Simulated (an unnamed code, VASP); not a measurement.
# WS2: VASP beside the unnamed code, part 2 of 2

Wanted: the spread between two codes on one cell, functional and k mesh. Of the first pair: The structure shown is the start of the unnamed-code relaxation below; VASP solves that cell, so the two are compared at the walk's first step.

VASP 6.6.1 and the unnamed code.

So far: Starting point; the unnamed code: relaxation, PBE; VASP: single point, PBE, start cell, pair 1.

### 3. VASP: single point, PBE, start cell, pair 1 (continued)

Level of this step: PBE, no spin polarisation; plane waves and PAW (W, S) (VASP).

Numbers of over 12 decimals in the logs are rounded to 6 here.

Parts of OUTCAR (step 3):

```text
ion  position               nearest neighbor table
   1  0.667  0.667  0.317-   3 2.43   3 2.43   3 2.43   2 2.44   2 2.44   2 2.44
   2  0.000  0.000  0.265-   1 2.44   1 2.44   1 2.44
   3  0.000  0.000  0.369-   1 2.43   1 2.43   1 2.43

  LATTYP: Found a hexagonal cell.
 ALAT       =     3.2225059482
 C/A-ratio  =     9.3356513483

 Subroutine GETGRP returns: Found  6 space group operations
 (whereof  6 operations were pure point group operations)

The static configuration has the point symmetry C_3v.

 Found     14 irreducible k-points:

   k-points           NKPTS =     14   k-points in BZ     NKDIM =     14   number of bands    NBANDS=     15

   dimension x,y,z NGX =    24 NGY =   24 NGZ =  224
   dimension x,y,z NGXF=    48 NGYF=   48 NGZF=  448

   ENCUT  =  520.0 eV  38.22 Ry    6.18 a.u.   5.99  5.99 55.94*2*pi/ulx,y,z

   NELECT =      18.0000    total number of electrons

 k-points in reciprocal lattice and weights: Automatic mesh
   0.00000000  0.00000000  0.00000000       0.010
   0.10000000 -0.00000000  0.00000000       0.060
   0.20000000 -0.00000000  0.00000000       0.060
   0.30000000 -0.00000000  0.00000000       0.060
   0.40000000 -0.00000000  0.00000000       0.060
   0.50000000  0.00000000  0.00000000       0.030
   0.20000000  0.10000000  0.00000000       0.060
   0.30000000  0.10000000  0.00000000       0.120
   0.40000000  0.10000000  0.00000000       0.120
[...]
-0.40000000  0.20000000  0.00000000       0.060
  -0.40000000  0.30000000  0.00000000       0.060

 dipolmoment           0.000000      0.000000      0.000134 electrons x Angstroem

 average (electrostatic) potential at core
       1 -49.2959       2 -94.9084       3 -94.9112

 E-fermi :  -2.5421

 k-point     1 :       0.0000    0.0000    0.0000
  band No.  band energies     occupation
    ...
      5      -6.2975      2.00000
      6      -5.4592      2.00000
      7      -5.1064      2.00000
      8      -5.1064      2.00000
      9      -3.4400      2.00000
     10      -0.6802      0.00000
     11      -0.6802      0.00000
     12      -0.5298      0.00000
     13      -0.5298      0.00000
     14       1.4225      0.00000
    ...

 k-point     2 :       0.1000   -0.0000    0.0000
  band No.  band energies     occupation
    ...
      5      -6.1470      2.00000
      6      -6.0066      2.00000
      7      -5.3440      2.00000
      8      -4.8351      2.00000
      9      -3.5420      2.00000
     10      -0.8630      0.00000
     11      -0.7953      0.00000
     12      -0.6656      0.00000
     13      -0.3975      0.00000
     14       1.8643      0.00000
    ...

 k-point     3 :       0.2000   -0.0000    0.0000
  band No.  band energies     occupation
    ...
      5      -6.7891      2.00000
      6      -5.8568      2.00000
      7      -5.7460      2.00000
      8      -4.9128      2.00000
      9      -3.9673      2.00000
     10      -1.1840      0.00000
     11      -0.9230      0.00000
     12      -0.6563      0.00000
     13       0.1923      0.00000
     14       2.5048      0.00000
    ...

  Total       -1.5617657     -1.5617666     -0.9710985     -0.0000003      0.0000000     -0.0000000
  in kB       -9.2484757     -9.2484811     -5.7506584     -0.0000017      0.0000000     -0.0000000
  external PRESSURE =      -8.0825384 kB  Pullay stress =       0.0000000 kB

  energy-cutoff  :      520.00
  volume of cell :      270.56
      direct lattice vectors                 reciprocal lattice vectors
     3.222505000  0.000000000  0.000000000     0.310317595 -0.179161951  0.000000000
     1.611253000  2.790772000  0.000000000     0.000000000  0.358323790  0.000000000
     0.000000000  0.000000000 30.084192000     0.000000000  0.000000000  0.033240048

 POSITION                                       TOTAL-FORCE (eV/Angst)
 -----------------------------------------------------------------------------------
      3.22251      1.86051      9.54371         0.000000      0.000000     -0.094528
      0.00000      0.00000      7.96953         0.000000     -0.000000      0.347858
      0.00000      0.00000     11.11162        -0.000000     -0.000000     -0.253330
 -----------------------------------------------------------------------------------
    total drift:                               -0.000002      0.000004     -0.000073

  FREE ENERGIE OF THE ION-ELECTRON SYSTEM (eV)
  ---------------------------------------------------
  free  energy   TOTEN  =       -23.7041820307 eV

  energy  without entropy=      -23.7041820294  energy(sigma->0) =      -23.70418203

 vacuum level on the upper side and lower side of the slab         2.262         2.260

 total charge
# of ion       s       p       d       tot
------------------------------------------
    1        0.549   0.671   4.162   5.382
    2        1.358   2.344   0.000   3.703
    3        1.358   2.347   0.000   3.705
--------------------------------------------------
tot          3.265   5.363   4.162  12.789

[... 3 further parts left out ...]
```

This run has no spin polarisation, so a moment on W, if there is one, isn't seen. The data set W keeps the semicore shell frozen, which is cheaper and a little less accurate.

### 4. Comparison

Known differences besides the potentials themselves: the unnamed code cuts the interaction across the vacuum, VASP repeats the sheet with a dipole correction (LDIPOL); the data sets hold 26 valence electrons in the unnamed code (on its default PAW (the set named soft_2) files) and 18 in VASP; the cutoff is 420 eV in the unnamed code and 520 eV in VASP. Total energies have different zeros and are not compared.

Forces (eV/Å; atoms numbered as in POSCAR):

```tsv
atom	unnamed code x, y, z	VASP x, y, z
W1	0.000, 0.000, -0.094	0.000, 0.000, -0.095
S2	0.000, 0.000, 0.277	0.000, 0.000, 0.348
S3	0.000, 0.000, -0.182	0.000, 0.000, -0.253
```

The forces differ by 34 meV/Å r.m.s., which is 22.9 % of the r.m.s. force of 0.147 eV/Å (both taken over all components). Where the cell holds vacuum, a pressure given here is an average over it and none of the material.

### 5. The unnamed code: relaxation, PBE

This run makes the geometry at which the two programs are then compared.

The structure compared here is the end of the unnamed-code relaxation.

This is the run of step 2 again, met here at its other cell.

### 6. VASP: single point, PBE, relaxed cell, pair 2

The same cell, functional, mesh and smearing now go to VASP, with its own data sets.

File INCAR:

```
SYSTEM = WS2
PREC = Accurate
ENCUT = 520
EDIFF = 1E-06
NELM = 120
ISMEAR = -1
SIGMA = 0.05
LREAL = .FALSE.
ALGO = Normal
GGA = PE
NBANDS = 15
LASPH = .TRUE.
LORBIT = 11
LWAVE = .FALSE.
LCHARG = .FALSE.
ISIF = 2
LDIPOL = .TRUE.
IDIPOL = 3
DIPOL = 0.5 0.5 0.317
LVHAR = .TRUE.
GGA_COMPAT = .FALSE.
EFERMI = MIDGAP
NELMDL = -8
KPAR = 2
```

File POSCAR:

```
WS2
1.0
    3.1883564018     -0.0000000029      0.0000000000
    1.5941782034      2.7611976389      0.0000000000
    0.0000000000      0.0000000000     30.0841920470
W S
1 2
Direct
    0.6666666667      0.6666666667      0.3171640539
    0.0000000000      0.0000000000      0.2649801276
    0.0000000000      0.0000000000      0.3693475771
```

File KPOINTS:

```
Automatic mesh
0
Gamma
10 10 1
0 0 0
```

The projector-augmented-wave data sets are W and S (PBE family, release 64).

Started as:

```sh
> mpirun -np 2 vasp_std
```

The log of the run:

```text
[... set-up lines as in an earlier step ...]
 entering main loop
       N       E                     dE             d eps       ncg     rms          rms(c)
DAV:   1     0.140580359903E+03    0.14058E+03   -0.57673E+03   420   0.848E+02
DAV:   2    -0.721117824643E+01   -0.14779E+03   -0.13795E+03   765   0.162E+02
DAV:   3    -0.248518346159E+02   -0.17641E+02   -0.17500E+02   602   0.714E+01
DAV:   4    -0.252027113692E+02   -0.35088E+00   -0.34931E+00   533   0.126E+01
[...]
DAV:  24    -0.237238311618E+02   -0.21492E-05   -0.59439E-08   462   0.649E-04    0.229E-04
DAV:  25    -0.237238326753E+02   -0.15135E-05   -0.31665E-08   406   0.535E-04    0.128E-04
DAV:  26    -0.237238334620E+02   -0.78669E-06   -0.19115E-08   392   0.371E-04
   1 F= -.23723833E+02 E0= -.23723833E+02  d E =-.296941E-09
```

Parts of OUTCAR (step 6):

```text
  Total       -0.2636581     -0.2636581     -0.1709590      0.0000000      0.0000000      0.0000000
  in kB       -1.5949568     -1.5949568     -1.0341889      0.0000000      0.0000000      0.0000000
  external PRESSURE =      -1.4080342 kB  Pullay stress =       0.0000000 kB

 POSITION                                       TOTAL-FORCE (eV/Angst)
 -----------------------------------------------------------------------------------
      3.18836      1.84080      9.54162        -0.000000     -0.000000     -0.000000
      0.00000      0.00000      7.97171         0.000000      0.000000      0.046043
      0.00000      0.00000     11.11152         0.000000      0.000000     -0.046043
 -----------------------------------------------------------------------------------
    total drift:                                0.000000      0.000000      0.011125

  FREE ENERGIE OF THE ION-ELECTRON SYSTEM (eV)
  ---------------------------------------------------
  free  energy   TOTEN  =       -23.7238334620 eV

  energy  without entropy=      -23.7238334617  energy(sigma->0) =      -23.72383346

[... 1 part as in an earlier step ...]

[... 2 further parts left out ...]
[key lines of the parts left out:]
E-fermi :  -2.4642
```

### 7. Side by side

What differs besides the data sets and the points named for the pairs above, as far as they apply: the data sets hold 26 valence electrons in the unnamed code (on its default PAW (the set named soft_2) files) and 18 in VASP. Total energies have different zeros and are not compared.

The two programs side by side:

```tsv
quantity	unnamed code	VASP	difference
gap on the k mesh (eV)	2.029	2.038	-0.008
```

Forces (eV/Å; atoms numbered as in POSCAR):

```tsv
atom	unnamed code x, y, z	VASP x, y, z
W1	0.000, 0.000, 0.000	0.000, 0.000, 0.000
S2	0.000, 0.000, -0.018	0.000, 0.000, 0.046
S3	0.000, 0.000, 0.018	0.000, 0.000, -0.046
```

The forces differ by 30 meV/Å r.m.s., which is 138.6 % of the r.m.s. force of 0.022 eV/Å (both taken over all components). A gap on the mesh is an upper bound, since the band edges may lie between its points; neither run holds spin-orbit coupling, which can move the band edges of a compound of W. Where the cell holds vacuum, a pressure given here is an average over it and none of the material.

### 8. Outcome

| Property | Result |
| --- | --- |
| r.m.s. force difference (single point, PBE, start cell, pair 1) | 34 meV/Å |
| r.m.s. force difference (single point, PBE, relaxed cell, pair 2) | 30 meV/Å |

In words: The r.m.s. force difference is 34 meV/Å (single point, PBE, start cell, pair 1), beyond the 12 meV/Å picked in this series as the mark of a large difference. The data sets hold unlike numbers of valence electrons (26 in the unnamed code and 18 in VASP), so part of the differences may come from the potentials. What causes the difference of the single point, PBE, start cell, pair 1 pair stays open here. What causes the difference of the single point, PBE, relaxed cell, pair 2 pair stays open here. How closely two codes agree says nothing of how well the functional describes the real material.

[Lines on the potential files, build, host, timing and source positions are cut from VASP's logs without a mark.]

[Logs are printed without paths, hosts, clocks, repeated set-up lines and the standing remarks that a program may print on its own settings, such as how far it seeks lower states.]

[Hosts, paths, dates, database ids (printed as entryN), source tags and the programs' standing remarks are cut or masked in the printed files.]

[VASP runs that did not converge can be left out without a line of their own.]
